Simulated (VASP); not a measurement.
# Moments of BaMn2P2 at several levels of theory, part 2 of 2

Aim: the magnetic moments of BaMn2P2 at several levels of theory. The starting structure is a measured crystal structure from the Crystallography Open Database. The reference starts from antiferromagnetic moments, in one pattern that fits into this cell.

VASP 6.6.1.

Results so far: PBEsol 3.37 μB on Mn; LDA 3.11 μB on Mn.

### 4. Run with PBE (continued)

Level of this step: PBE, spin-polarised from an antiferromagnetic start; plane waves and PAW (Ba_sv, Mn_pv, P) (VASP).

OUTCAR, selected parts (step 4):

```text
  Total       -2.4835726     -2.4835726     -2.2812100      0.0000000      0.0000000      0.0000000
  in kB      -37.3872495    -37.3872495    -34.3409189      0.0000000      0.0000000      0.0000000
  external PRESSURE =     -36.3718060 kB  Pullay stress =       0.0000000 kB

 POSITION                                       TOTAL-FORCE (eV/Angst)
 -----------------------------------------------------------------------------------
      0.00000      0.00000      0.00000        -0.000000     -0.000000     -0.000000
      2.01850     -0.00000      3.26525        -0.000000     -0.000000     -0.000000
     -0.00000      2.01850      3.26525        -0.000000     -0.000000     -0.000000
      0.00000      0.00000      8.39822         0.000000      0.000000      0.780013
      0.00000      0.00000      4.66278         0.000000      0.000000     -0.780013
 -----------------------------------------------------------------------------------
    total drift:                                0.000000     -0.000000      0.000000

  FREE ENERGIE OF THE ION-ELECTRON SYSTEM (eV)
  ---------------------------------------------------
  free  energy   TOTEN  =       -34.4654967115 eV

  energy  without entropy=      -34.4654475904  energy(sigma->0) =      -34.46547215

 magnetization (x)
# of ion       s       p       d       tot
------------------------------------------
    1        0.000   0.000   0.000   0.000
    2        0.040   0.053   3.323   3.416
    3       -0.040  -0.053  -3.323  -3.416
    4        0.000   0.000   0.000   0.000
    5        0.000   0.000   0.000   0.000
--------------------------------------------------
tot         -0.000   0.000   0.000   0.000

[... 2 parts as in an earlier step ...]

[... 1 further part left out ...]
[key lines of the parts left out:]
E-fermi :   5.5920
```

PBE: the moments inside the Mn spheres have a mean size of 3.42 μB, and the cell carries 0.00 μB, with a gap of 0.10 eV on the mesh.

### 5. Run with PBEsol from a ferromagnetic start

File INCAR:

```
SYSTEM = BaMn2P2
PREC = Accurate
ENCUT = 400
EDIFF = 1E-07
NELM = 200
ISMEAR = 0
SIGMA = 0.05
LREAL = .FALSE.
ALGO = Normal
GGA = PS
NBANDS = 37
ISPIN = 2
MAGMOM = 0 4.8 4.8 0 0
LASPH = .TRUE.
LMAXMIX = 4
LORBIT = 11
LWAVE = .FALSE.
LCHARG = .FALSE.
KPAR = 8
```

File POSCAR:

```
BaMn2P2
1.0
   -2.0185000000      2.0185000000      6.5305000000
    2.0185000000     -2.0185000000      6.5305000000
    2.0185000000      2.0185000000     -6.5305000000
Ba Mn P
1 2 2
Direct
    0.0000000000      0.0000000000      0.0000000000
    0.2500000000      0.7500000000      0.5000000000
    0.7500000000      0.2500000000      0.5000000000
    0.6430000000      0.6430000000      0.0000000000
    0.3570000000      0.3570000000      0.0000000000
```

File KPOINTS:

```
Automatic mesh
0
Gamma
10 10 10
0 0 0
```

Potentials, in the order of the species: Ba_sv, Mn_pv and P (PBE family, release 64).

Run with:

```bash
mpirun -np 8 vasp_std
```

The log of the run:

```text
[banner, memory and clock lines left out]
running    8 mpi-ranks, on    1 nodes
[...]
[... a notice as in an earlier step ...]

 [... a notice as in an earlier step ...]

 LDA part: xc-table for (Slater+PW92), standard interpolation
 POSCAR, INCAR and KPOINTS ok, starting setup
[...]
entering main loop
       N       E                     dE             d eps       ncg     rms          rms(c)
DAV:   1     0.383086600471E+03    0.38309E+03   -0.20632E+04 16296   0.104E+03
DAV:   2    -0.125504098816E+02   -0.39564E+03   -0.37613E+03 15732   0.317E+02
DAV:   3    -0.387963612488E+02   -0.26246E+02   -0.25672E+02 18554   0.891E+01
DAV:   4    -0.395300277886E+02   -0.73367E+00   -0.72941E+00 20066   0.134E+01
[...]
DAV:  15    -0.358882044089E+02   -0.41001E-05   -0.17594E-05 18258   0.231E-02    0.200E-02
DAV:  16    -0.358882065835E+02   -0.21746E-05   -0.54435E-06 17032   0.132E-02    0.622E-03
DAV:  17    -0.358882066042E+02   -0.20721E-07   -0.36049E-07 16277   0.338E-03
   1 F= -.35888207E+02 E0= -.35885837E+02  d E =-.473896E-02  mag=     4.3468
```

Wall time 6.9 min (8 MPI ranks of AMD EPYC 7R13 (Zen 3), shared host); peak memory 5.5 GiB.

Parts of OUTCAR (step 5):

```text
  Total      -10.4368571    -10.4368571     -7.2929589      0.0000000     -0.0000000      0.0000000
  in kB     -157.1145430   -157.1145430   -109.7868728      0.0000000     -0.0000000      0.0000000
  external PRESSURE =    -141.3386529 kB  Pullay stress =       0.0000000 kB

 POSITION                                       TOTAL-FORCE (eV/Angst)
 -----------------------------------------------------------------------------------
      0.00000      0.00000      0.00000         0.000000      0.000000     -0.000000
      2.01850     -0.00000      3.26525         0.000000      0.000000     -0.000000
     -0.00000      2.01850      3.26525         0.000000      0.000000      0.000000
      0.00000      0.00000      8.39822        -0.000000     -0.000000      1.651046
      0.00000      0.00000      4.66278        -0.000000     -0.000000     -1.651046
 -----------------------------------------------------------------------------------
    total drift:                                0.000000     -0.000000      0.000000

  FREE ENERGIE OF THE ION-ELECTRON SYSTEM (eV)
  ---------------------------------------------------
  free  energy   TOTEN  =       -35.8882066042 eV

  energy  without entropy=      -35.8834676436  energy(sigma->0) =      -35.88583712

 magnetization (x)
# of ion       s       p       d       tot
------------------------------------------
    1        0.000  -0.004  -0.007  -0.011
    2        0.017   0.018   2.198   2.233
    3        0.017   0.018   2.198   2.233
    4       -0.001  -0.095   0.000  -0.096
    5       -0.001  -0.095   0.000  -0.096
--------------------------------------------------
tot          0.033  -0.158   4.389   4.264

[... 1 part as in an earlier step ...]

[... 2 further parts left out ...]
[key lines of the parts left out:]
E-fermi :   5.3067
```

PBEsol from a ferromagnetic start: the moments inside the Mn spheres have a mean size of 2.23 μB, and the cell carries 4.35 μB, with no gap. Against the antiferromagnetic start the energy is +136.4 meV an atom.

### 6. The runs compared

```tsv
run	mean size of the moment on Mn (μB)	cell (μB)	gap on the mesh (eV)	core minutes
PBEsol	3.37	0.0	0.05	97.4
LDA	3.11	0.0	none	68.6
PBE	3.42	0.0	0.1	59.0
PBEsol from a ferromagnetic start	2.23	4.35	none	55.5
```

Core minutes are wall time times ranks of the run shown, on a shared host.

### 7. Summary of results

| Quantity | Value |
| --- | --- |
| mean size of the moment on Mn, PBEsol | 3.37 μB |
| mean size of the moment on Mn, LDA | 3.11 μB |
| mean size of the moment on Mn, PBE | 3.42 μB |
| mean size of the moment on Mn, PBEsol from a ferromagnetic start | 2.23 μB |

In words: From the same magnetic start, the Mn moment of BaMn2P2 lies between 3.11 μB (LDA) and 3.42 μB (PBE). With PBEsol the antiferromagnetic start ends lower, by 136.4 meV an atom. Orbital moments aren't included. Experiment finds antiferromagnetic order in this phase at low temperature (arxiv:2402.06432), which need not be an order tried here. Moments are counted inside the PAW spheres, so the part between the atoms is missing from them. The magnetic order was set by hand and not searched for; longer or canted orders weren't tried. The orders are compared on one fixed geometry, and relaxing each could change the distance or its sign. Further runs on this material are not shown.

[Lines on the potential files, build, host, timing and source positions are cut from VASP's logs without a mark.]

[Logs are printed without paths, hosts, clocks, repeated set-up lines and the standing remarks that a program may print on its own settings, such as how far it seeks lower states.]

[Hosts, paths, dates, database ids (printed as entryN), source tags and the programs' standing remarks are cut or masked in the printed files.]
